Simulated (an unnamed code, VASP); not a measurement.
# TaSe2: VASP beside the unnamed code, part 2 of 2

Aim: how closely do two programs agree when they are given the same cell, functional and k mesh?

VASP 6.6.1 and the unnamed code.

So far: Starting point; VASP: zone-centre phonons, LDA.

## Step 3: unnamed code: zone-centre phonons, LDA

Level of this step: the unnamed code beside VASP: Kohn-Sham DFT, plane waves, LDA (unnamed code).

The unnamed code runs on its default PAW (the set named soft_2) files.

The same cell, functional (in two slightly different forms), mesh and smearing now go to the unnamed code, which takes its cutoff from its data sets.

File input.yaml:

```yaml
crystal:
  lattice:
    - [3.3971654232, 0.0, 0.0]
    - [-1.6985827116, 2.9420315574, 0.0]
    - [0.0, 0.0, 12.213356748]
  atoms:
    - { symbol: Ta, position: [0.0, 0.0, 0.75] }
    - { symbol: Ta, position: [0.0, 0.0, 0.25] }
    - { symbol: Se, position: [0.6666666667, 0.3333333333, 0.8860642009] }
    - { symbol: Se, position: [0.3333333333, 0.6666666667, 0.3860642009] }
    - { symbol: Se, position: [0.6666666667, 0.3333333333, 0.6139357991] }
    - { symbol: Se, position: [0.3333333333, 0.6666666667, 0.1139357991] }
hamiltonian:
  xc: lda
  pseudopotentials: { kind: paw }
kpoints:
  mp_grid: { grid: [12, 12, 4] }
scf:
  occupations: { method: methfessel_paxton, width: 0.15 }
phonons:
  method: dfpt
  qpoints: [[0, 0, 0]]
```

Command:

```bash
> dft run input.yaml --threads 4 --pin off --max-ram 9216MiB --backend cpu --events-out ev --progress --plain --runs-dir out
```

Numbers of over 12 decimals in the logs are rounded to 6 here.

The log of the run:

```text
Engine: dft, aarch64-unknown-linux-gnu
Pseudopotentials: kind: paw
Pseudopotential: Ta, paw, valence charge 13, recommended cutoff 420 eV (normal), Ta.paw
Pseudopotential: Se, paw, valence charge 16, recommended cutoff 420 eV (normal), Se.paw
Functional definition: SPW92
  exchange = slater_x
  correlation = pw_c
Crystal: 6 atoms, lattice volume = 122.067 Å³
Basis set: ecut = 420 eV, 2393 PW (Γ), exchange–correlation on 48×48×180 points (8 copies of the dense FFT grid, shifted against one another)
Bands: 54, of which v1, the nominal top of the filled ones, is band 45 counted from 1 (44 counted from 0)
Symmetry: 24 space group operations
k-points: 164 of 576 (irreducible under 2 space group operations, time reversal used)
Non-local potential: Ta, projectors of the file, l = 0: 3, l = 1: 2, l = 2: 2, l = 3: 1
Non-local potential: Se, projectors of the file, l = 0: 2, l = 1: 2, l = 2: 3, l = 3: 1
PAW form: soft (Blöchl's): semilocal exchange-correlation on the pseudo side does not see the compensation charge
PAW frozen core: Ta, regenerated for the run's functional, and the local potential with it (the file was generated under x = pbe(κ = 0.804, μ = 0.219515), c = pbe(β = 0.066725))
PAW frozen core: Se, regenerated for the run's functional, and the local potential with it (the file was generated under x = pbe(κ = 0.804, μ = 0.219515), c = pbe(β = 0.066725))
PAW one-centre angular grid: Ta, 590 points (default); XC on 64 Gauss nodes
PAW one-centre angular grid: Se, 590 points (default); XC on 64 Gauss nodes
Initial density: superposition of atomic densities (neutral atoms: chi_scale 0, normalization atom), corrected by the library's trained network
Initial wavefunctions: pseudopotential atomic-orbital guess
Functional: x = slater, c = lda
SCF iter   1: F=—  HF=-40903.322141 eV  |F-HF|=—  |Δ(HF+E_count)|=         —  Δρ=5.69e-3  dr2=1.82e-2  ethr=1.77e-3  ⟨swp⟩=5.2  Hψ=32574  notcnv=0
preconditioner: auto → LDOS  [metal: Δε(μ)=0.009 eV  Ē_g=8.538 eV  σ=0.150 eV  W_gap=0.05  n_scr=40 (ndim 8)  ℏωp=19.6 eV  f_vac=0.016  D(μ)=5.19/eV (n_scr^D=52)  β→1.0]
SCF iter   2: F=—  HF=-40903.322275 eV  |F-HF|=—  |Δ(HF+E_count)|=   1.35e-4  S|Δr|=    0.00e0  Δρ=1.03e-3  dr2=8.37e-4  ethr=2.02e-5  ⟨swp⟩=2.0  Hψ=17050  notcnv=0
SCF iter   3: F=—  HF=-40903.322284 eV  |F-HF|=—  |Δ(HF+E_count)|=   8.75e-6  S|Δr|=    0.00e0  Δρ=4.78e-4  dr2=4.17e-4  ethr=9.30e-7  ⟨swp⟩=2.0  Hψ=15762  notcnv=0
SCF iter   4: F=—  HF=-40903.322099 eV  |F-HF|=—  |Δ(HF+E_count)|=   1.86e-4  S|Δr|=    0.00e0  Δρ=2.02e-4  dr2=3.31e-5  ethr=4.63e-7  ⟨swp⟩=2.0  Hψ=15488  notcnv=0
SCF iter   5: F=—  HF=-40903.322092 eV  |F-HF|=—  |Δ(HF+E_count)|=   6.49e-6  S|Δr|=    0.00e0  Δρ=5.49e-5  dr2=2.27e-6  ethr=3.68e-8  ⟨swp⟩=2.0  Hψ=12216  notcnv=0
SCF iter   6: F=—  HF=-40903.322093 eV  |F-HF|=—  |Δ(HF+E_count)|=   1.04e-6  S|Δr|=    0.00e0  Δρ=1.34e-5  dr2=2.46e-7  ethr=2.52e-9  ⟨swp⟩=3.0  Hψ=16083  notcnv=0
SCF iter   7: F=—  HF=-40903.322093 eV  |F-HF|=—  |Δ(HF+E_count)|=   1.32e-8  S|Δr|=    0.00e0  Δρ=3.19e-6  dr2=2.79e-8  ethr=2.74e-10  ⟨swp⟩=2.0  Hψ=11238  notcnv=0
SCF iter   8: F=—  HF=-40903.322093 eV  |F-HF|=—  |Δ(HF+E_count)|=   2.20e-9  S|Δr|=    0.00e0  Δρ=1.12e-6  dr2=2.66e-9  ethr=3.10e-11  ⟨swp⟩=2.0  Hψ=10565  notcnv=0
SCF iter   9: F=—  HF=-40903.322093 eV  |F-HF|=—  |Δ(HF+E_count)|=  2.76e-10  S|Δr|=    0.00e0  Δρ=2.76e-7  dr2=1.91e-10  ethr=2.95e-12  ⟨swp⟩=2.0  Hψ=9965  notcnv=0
SCF iter  10: F=-40903.322093 eV  HF=-40903.322093 eV  |F-HF|=1.46e-11  |Δ(HF+E_count)|=  1.46e-11  S|Δr|=    0.00e0  Δρ=6.25e-8  dr2=3.42e-12  ethr=1.00e-12  ⟨swp⟩=9.2  Hψ=46362  notcnv=0
SCF 1 converged in 10 iterations: F = -40903.322093 eV  dr2 = 3.42e-12
  greatest PAW one-centre occupation: 1.000 electrons in one spin orbital (limit 2), on the Ta atom at site 1 (counted from 0), in its partial waves of l = 0
DFPT response loops at Γ: preconditioner auto → Kerker (q_TF=auto, 2.593 Å⁻¹) (partly filled bands, converged f_vac=0.015); β = 1.00, the filter's whole step (`scf.mixing.beta` (0.50) is not read by the response loops under this deck's `scf.mixing.preconditioner`; to damp them name `kerker` or `kerker_dos`, under which they read `scf.mixing.beta`, and type it under 1.00, their step now; both keys bind the ground state too); Broyden in place of MSR1
SCF converged after 10 iterations
Stability not checked: this state was not tested for a lower state beside it, because cold or Methfessel-Paxton smearing, or corrected tetrahedra, fill the levels in a way that the test cannot read (fill_not_monotonic; see scf.lower_state_search)
Free energy (F): -40903.322093 eV
Harris-Foulkes:  -40903.322093 eV  (|F-HF|=1.46e-11)
Internal energy: -40903.319680 eV  (E = F + TS)
E sigma→0 (E₀):  -40903.321490 eV
Entropy (-TS):   -0.002413 eV (-0.402 meV/atom)
Fermi energy:    12.151847 eV
--- Per-component energies (eV) ---
  E_band       = -1665.722988
  E_kinetic    = 1215.964677
  E_local      = -10482.814854  (includes V_loc(G=0)·N_el)
  E_nonlocal   = -2315.848328
  E_hartree    = 5053.508133
  E_xc         = -852.115293
  E_vxc        = -807.391347  (∫ρ·V_xc dr)
  E_paw        = -23605.882691  (= ΣΔE_a)
  E_vpaw       = 617.352610  (= ΣTr[D̂ρ^β])
  E_aug_tail   = -0.002111  (compensation charges beyond the density's cutoff)
  E_ewald      = -9925.516468
  E_core_change = 9.387255  (= ΣΔE_core)
  E_smearing   = -0.002413  (= −TS)
  E_closure    = 0.000000  (closes the sum)
  Σ components = -40903.322093   (vs F -40903.322093, Δ=0.00e0)
--- Band table (eV; the first three rows and the last of 164) ---
  k-point 0: bands = [... 41 lower, 11.3040, 11.3040, 12.3097, 12.4257, 13.5692, 15.2260, 15.2260, 15.3941, ... 5 higher]
  k-point 1: bands = [... 41 lower, 11.2940, 11.2940, 11.5008, 12.9910, 13.5202, 15.2395, 15.2395, 15.3525, ... 5 higher]
  k-point 2: bands = [... 41 lower, 11.2685, 11.2685, 11.2685, 13.3499, 13.3499, 15.2840, 15.2840, 15.2840, ... 5 higher]
  k-point 163: bands = [... 41 lower, 9.3564, 10.6175, 10.6175, 12.3023, 12.3023, 14.8859, 14.8859, 15.6988, ... 5 higher]
--- Phonons (Γ-DFPT): 4 representative perturbations + reference, on 164 of 576 k-points (Σ response iterations 13) ---
  k mesh reduced under 2 symmetry operations, with k and −k counted as one. Each operation leaves every solved perturbation unchanged. A smaller set is not used because it would not reduce the number of displacements times k-points to solve
  ASR residual: 2.855e-5 → 0.000e0 eV/Å²; symmetrization residual: 5.797e-5 eV/Å²
  ASR residual per site (eV/Å²): 2.85e-5 2.85e-5 2.58e-5 2.58e-5 2.58e-5 2.58e-5
  Γ frequencies (cm⁻¹): 0.00 0.00 0.00 26.91 26.91 45.30 137.54 137.54 139.52 139.52 207.45 207.45 211.95 211.95 227.93 236.02 248.39 270.49
  non-analytic LO–TO correction: not included (Born effective charges unavailable; polar crystals: no LO–TO splitting at Γ)
--- Phonons (arbitrary-q DFPT): 1 explicit q-point ---
  q = [0, 0, 0] (of the zone-centre solve; hermiticity 4.25e-6, symmetrization 2.83e-6): -0.00 0.00 0.00 26.91 26.91 45.30 137.54 137.54 139.52 139.52 207.45 207.45 211.95 211.95 227.93 236.02 248.39 270.49
  sum rule: each row above includes the acoustic sum rule's correction from the zone centre's row sums; it moved no ω² by more than (0.30 cm⁻¹)²
```

It took 2.8 min on 4 threads of Arm Neoverse V1, shared host; peak memory 3.2 GiB.

## Step 4: Side by side

Known differences besides the PAW data sets themselves: the two LDA forms differ slightly; the data sets hold 90 valence electrons in the unnamed code (default PAW (the set named soft_2) files) and 46 in VASP; the cutoff is 420 eV in the unnamed code and 450 eV in VASP; the unnamed code makes its cores anew for this functional, VASP keeps those of its LDA data sets; VASP uses finite displacements, the unnamed code perturbation theory. Total energies have different zeros and are not compared.

Both answers:

```tsv
quantity	unnamed code	VASP	difference
mode 4 to 5 (cm⁻¹)	26.9	27.2	-0.3
mode 6 (cm⁻¹)	45.3	45.4	-0.1
mode 7 to 8 (cm⁻¹)	137.5	138.5	-0.66 %
mode 9 to 10 (cm⁻¹)	139.5	140.5	-0.69 %
mode 11 to 12 (cm⁻¹)	207.4	208.8	-0.63 %
mode 13 to 14 (cm⁻¹)	211.9	213.2	-0.59 %
mode 15 (cm⁻¹)	227.9	229.0	-0.48 %
mode 16 (cm⁻¹)	236.0	237.2	-0.49 %
mode 17 (cm⁻¹)	248.4	249.6	-0.49 %
mode 18 (cm⁻¹)	270.5	271.6	-0.43 %
```

## Step 5: What came out

```json
{"difference in mode 4 to 5 (zone-centre phonons, LDA)": "-0.27 cm⁻¹", "difference in mode 9 to 10 (zone-centre phonons, LDA)": "-0.7 %"}
```

In words: The difference in mode 4 to 5 is -0.27 cm⁻¹ (zone-centre phonons, LDA). Among the rows given in per cent, the largest difference of the zone-centre phonons, LDA pair is in mode 9 to 10, -0.7 %. Differences of this kind measure data sets and numerical settings, not the functional's error against experiment.

[Lines on the potential files, build, host, timing and source positions are cut from VASP's logs without a mark.]

[Logs are printed without paths, hosts, clocks, repeated set-up lines and the standing remarks that a program may print on its own settings, such as how far it seeks lower states.]

[Hosts, paths, dates, database ids (printed as entryN), source tags and the programs' standing remarks are cut or masked in the printed files.]
